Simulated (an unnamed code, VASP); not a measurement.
# C214N: VASP beside the unnamed code, part 2 of 2

Aim: how closely do two programs agree when they are given the same cell, functional and k mesh? Of the first pair: The structure shown is the start of the unnamed-code relaxation below; VASP solves that cell, so the two are compared at the walk's first step.

VASP 6.6.1 and the unnamed code.

So far. Step 3 (VASP: single point, r2SCAN, start cell, pair 1): The run ends at a pressure of 2.57 GPa, with forces up to 3.5 eV/Å.

**4. Comparison**

Known differences besides the potentials themselves: VASP starts from the moments at which the unnamed code ended; VASP keeps PBE cores, the unnamed code makes them for the functional; the cutoff is 500 eV in the unnamed code and 580 eV in VASP (PREC = Accurate, projectors in real space). Total energies have different zeros and are not compared.

Forces on 10 of the 215 atoms, those with the largest forces and the largest differences (eV/Å; atoms numbered as in POSCAR):

| atom | unnamed code x, y, z | VASP x, y, z |
| --- | --- | --- |
| C69 | -0.734, 0.416, 1.064 | -0.759, 0.399, 1.104 |
| C93 | 0.664, -0.357, 0.607 | 0.692, -0.367, 0.656 |
| C107 | 0.937, 1.880, 0.104 | 0.941, 1.892, 0.082 |
| C108 | -0.165, 2.096, -1.603 | -0.164, 2.080, -1.571 |
| C109 | 1.204, -0.583, -2.312 | 1.187, -0.573, -2.283 |
| C110 | 0.933, 1.212, 0.941 | 0.904, 1.179, 0.962 |
| C128 | -0.655, 0.243, 1.127 | -0.693, 0.259, 1.156 |
| C137 | 1.026, -1.744, -0.629 | 1.047, -1.755, -0.639 |
| C176 | -0.464, -1.359, 0.909 | -0.488, -1.383, 0.911 |
| N215 | -1.555, -2.418, 1.984 | -1.533, -2.420, 1.967 |

The forces differ by 16 meV/Å r.m.s., which is 2.4 % of the r.m.s. force of 0.653 eV/Å (both taken over all components). Moments aren't recorded for both runs of this pair, so they may hold unlike magnetic states. The cell carries a charge of -1 e against a uniform background, so its pressure also hangs on how the neutralising background is counted, and in a defect's cell a gap may be the spacing between its levels.

**5. The unnamed code: relaxation, r2SCAN**

This run makes the geometry at which the two programs are then compared.

The structure compared here is the end of the unnamed-code relaxation.

This is the run of step 2 again, met here at its other cell.

**6. VASP: single point, r2SCAN, relaxed atoms in a fixed cell, pair 2**

The same cell, functional, mesh and smearing now go to VASP, with its own data sets.

INCAR reads:

```
SYSTEM = C214N
PREC = Accurate
ENCUT = 580
EDIFF = 1E-06
NELM = 200
ISMEAR = -1
SIGMA = 0.01
LREAL = Auto
ALGO = Normal
METAGGA = R2SCAN
LASPH = .TRUE.
NELECT = 862
NBANDS = 581
ISPIN = 2
MAGMOM = -0 0 0 0 0 0 0 0 0 -0 -0 0 0 0 0 0 0 -0 -0 0 0 -0 -0 -0 -0 0 -0 0 0 0 0 0.02 -0 -0 -0 -0 0 0 0 0 -0 -0 -0 0 0 0 0 0 -0 -0 -0 -0 0 0 0 0 -0 -0 -0 0 0 0 0.02 0 -0 -0 -0 0 0 0 0 0 -0 -0 0 0 0 0 0 0.02 -0 -0 -0 -0 0 0 0 0 -0 -0 -0 0 0 0 0 0 -0 -0 -0 -0 0.01 0 0 0.01 0 -0.01 -0.01 0.27 0.27 0.27 -0 0 0 -0 0 0 0 0 -0 -0 -0 0 0.02 0 0 0 -0.01 -0 -0.01 -0 0.01 0 0.01 0 -0 -0 -0.01 0 0 0 0.02 0 -0 -0 -0 -0 0 0 0 0 -0 -0 -0 0 0 0.02 0 0 -0 -0 -0 0 0 0 0 0 -0 -0 -0 0 0.02 0 0 0 -0.01 -0.01 -0 -0 0.01 0.01 0 0 -0 -0.01 -0 0 0 0.02 0 0 -0 -0 -0 -0 0 0 0 0 -0.01 -0 -0 0 0.02 0 0 0 -0 -0 -0 -0 0 0 0 0 -0
LORBIT = 11
LWAVE = .FALSE.
LCHARG = .FALSE.
ISIF = 2
NUPDOWN = 2
GGA_COMPAT = .FALSE.
LMIXTAU = .TRUE.
```

POSCAR reads:

```
C214N
1.0
   10.6808115100      0.0000000000      0.0000000000
    0.0000000000     10.6808115100      0.0000000000
    0.0000000000      0.0000000000     10.6808115100
C N
214 1
Direct
    0.0000000000      0.0001300000      0.1667000000
    0.9998400000      0.1667500000      0.0000900000
[... 13 atom lines left out ...]
    0.2486400000      0.2487700000      0.5838100000
[... 18 atom lines left out ...]
    0.1676400000      0.3336700000      0.3343100000
    0.1671400000      0.4999600000      0.5001000000
[... 2 atom lines left out ...]
    0.2516400000      0.4175300000      0.4183100000
    0.2516400000      0.5817400000      0.5825300000
[... 2 atom lines left out ...]
    0.1658400000      0.3328900000      0.6671700000
[... 3 atom lines left out ...]
    0.2486300000      0.4162500000      0.7513000000
[... 19 atom lines left out ...]
    0.1676400000      0.6657500000      0.6663900000
[... 14 atom lines left out ...]
    0.3335400000      0.1677700000      0.3343100000
[... 1 atom line left out ...]
    0.4998300000      0.1672700000      0.5001000000
[... 1 atom line left out ...]
    0.4174000000      0.2517700000      0.4183100000
[... 1 atom line left out ...]
    0.5816100000      0.2517700000      0.5825300000
[... 1 atom line left out ...]
    0.3327600000      0.1659700000      0.6671700000
[... 3 atom lines left out ...]
    0.4161200000      0.2487600000      0.7513000000
[... 5 atom lines left out ...]
    0.5001400000      0.5002700000      0.1670100000
    0.4171300000      0.4172600000      0.2507700000
[... 2 atom lines left out ...]
    0.5833700000      0.5834900000      0.2502200000
    0.3333500000      0.3334900000      0.5041000000
    0.3351900000      0.5010900000      0.3346700000
    0.5009600000      0.3353200000      0.3346700000
    0.4132800000      0.5892700000      0.4107900000
    0.5891400000      0.4134100000      0.4107900000
    0.5891400000      0.5892700000      0.5866500000
    0.3327600000      0.3328900000      0.8340900000
    0.3333300000      0.4959700000      0.6665800000
    0.4958500000      0.3334600000      0.6665900000
    0.4998200000      0.4999500000      0.8327900000
[... 1 atom line left out ...]
    0.4173900000      0.5817400000      0.7482900000
    0.5816100000      0.4175200000      0.7482900000
[... 9 atom lines left out ...]
    0.3351900000      0.6653900000      0.4989700000
[... 1 atom line left out ...]
    0.4995100000      0.6666300000      0.3334300000
[... 1 atom line left out ...]
    0.4171300000      0.7492800000      0.5828000000
[... 1 atom line left out ...]
    0.5833700000      0.7498400000      0.4165600000
[... 1 atom line left out ...]
    0.3335400000      0.6657500000      0.8323000000
[... 1 atom line left out ...]
    0.5009600000      0.6653900000      0.6647400000
[... 22 atom lines left out ...]
    0.6656200000      0.1677700000      0.6663900000
[... 14 atom lines left out ...]
    0.6652600000      0.3353200000      0.4989700000
    0.6665000000      0.4996400000      0.3334300000
[... 1 atom line left out ...]
    0.8329200000      0.5002700000      0.4997900000
    0.7491500000      0.4172600000      0.5828000000
    0.7497100000      0.5834900000      0.4165600000
[... 2 atom lines left out ...]
    0.6656200000      0.3336700000      0.8322900000
    0.6652600000      0.5010900000      0.6647400000
[... 14 atom lines left out ...]
    0.6665000000      0.6666300000      0.5004200000
[... 15 atom lines left out ...]
    0.4086500000      0.4087700000      0.5913100000
```

KPOINTS reads:

```
Automatic mesh
0
Gamma
1 1 1
0 0 0
```

PAW data sets: C and N (PBE family, release 64).

Started as:

```sh
> export OMP_NUM_THREADS=3
> mpirun -np 1 vasp_gam
```

Numbers of over 12 decimals in the logs are rounded to 6 here.

The log of the run:

```text
[banner, memory and clock lines left out]
running    1 mpi-ranks, on    1 nodes
[...]
Offloading initialized ...    1 GPUs detected
[...]
[... a notice as in an earlier step ...]

 LDA part: xc-table for (None), standard interpolation
 POSCAR, INCAR and KPOINTS ok, starting setup
[...]
entering main loop
       N       E                     dE             d eps       ncg     rms          rms(c)
DAV:   1     0.647510907859E+04    0.64751E+04   -0.57734E+05  2324   0.174E+03
DAV:   2    -0.168675060821E+04   -0.81619E+04   -0.76442E+04  3054   0.380E+02
DAV:   3    -0.232763104713E+04   -0.64088E+03   -0.63351E+03  2920   0.101E+02
DAV:   4    -0.234244402000E+04   -0.14813E+02   -0.14739E+02  2888   0.166E+01
DAV:   5    -0.234282125139E+04   -0.37723E+00   -0.37634E+00  2896   0.244E+00BRMIX: very serious problems
 the old and the new charge density differ
 old charge density:   861.00000 new  862.00000
    0.537E+01
DAV:   6    -0.210416758140E+04    0.23865E+03   -0.32985E+01  2872   0.832E+00    0.392E+01
DAV:   7    -0.209366376812E+04    0.10504E+02   -0.28354E+01  2744   0.697E+00    0.116E+01
DAV:   8    -0.209385497193E+04   -0.19120E+00   -0.14675E+00  2928   0.175E+00    0.478E+00
DAV:   9    -0.209387530396E+04   -0.20332E-01   -0.13069E-01  2832   0.644E-01    0.205E+00
[...]
DAV:  15    -0.209387953597E+04   -0.74562E-05   -0.68861E-06  2744   0.435E-03    0.543E-03
DAV:  16    -0.209387953710E+04   -0.11267E-05   -0.78813E-07  1896   0.141E-03    0.308E-03
DAV:  17    -0.209387953740E+04   -0.30300E-06   -0.39553E-07  1744   0.106E-03
   1 F= -.20938795E+04 E0= -.20938795E+04  d E =-.170897E-13  mag=     2.0000
```

OUTCAR, selected parts (step 6):

```text
 magnetization (x)
# of ion       s       p       d       tot
------------------------------------------
    1       -0.000  -0.000   0.000  -0.000
    2       -0.000   0.000   0.000   0.000
    3       -0.000   0.000   0.000   0.000
    4        0.000   0.000   0.000   0.000
    5        0.000   0.000   0.000   0.000
    6        0.000   0.000   0.000   0.000
[...]
213        0.000   0.001   0.000   0.002
  214        0.000   0.001   0.000   0.001
  215       -0.001   0.000   0.000  -0.001
--------------------------------------------------
tot          0.187   1.117   0.000   1.303
```

The run ends at a pressure of 2.63 GPa, with forces up to 0.041 eV/Å.

**7. Differences**

What differs besides the data sets and the points named for the pairs above, as far as they apply: site moments are counted in spheres of each program's own size. Total energies have different zeros and are not compared.

Compared:

| quantity | unnamed code | VASP | difference |
| --- | --- | --- | --- |
| total moment, fixed by the input (μB) | 2.00 | 2.00 | 0.00 |
| moment on C110 (μB) | 0.27 | 0.36 | -0.09 |
| moment on C108 (μB) | 0.27 | 0.36 | -0.09 |
| moment on C109 (μB) | 0.27 | 0.36 | -0.09 |

The cell carries a charge of -1 e against a uniform background, so its pressure also hangs on how the neutralising background is counted, and in a defect's cell a gap may be the spacing between its levels.

**8. Summary of results**

```json
{
  "r.m.s. force difference (single point, r2SCAN, start cell, pair 1)": "2.4 % of the r.m.s. force",
  "difference in moment on C110 (single point, r2SCAN, relaxed atoms in a fixed cell, pair 2)": "-0.090 μB"
}
```

The r.m.s. force difference is 2.4 % of the r.m.s. force (single point, r2SCAN, start cell, pair 1), within the 3 % picked in this series as the mark of a large difference. How closely two codes agree says nothing of how well the functional describes the real material.

[Lines on the potential files, build, host, timing and source positions are cut from VASP's logs without a mark.]

[Logs are printed without paths, hosts, clocks, repeated set-up lines and the standing remarks that a program may print on its own settings, such as how far it seeks lower states.]

[Hosts, paths, dates, database ids (printed as entryN), source tags and the programs' standing remarks are cut or masked in the printed files.]

[VASP runs that did not converge can be left out without a line of their own.]
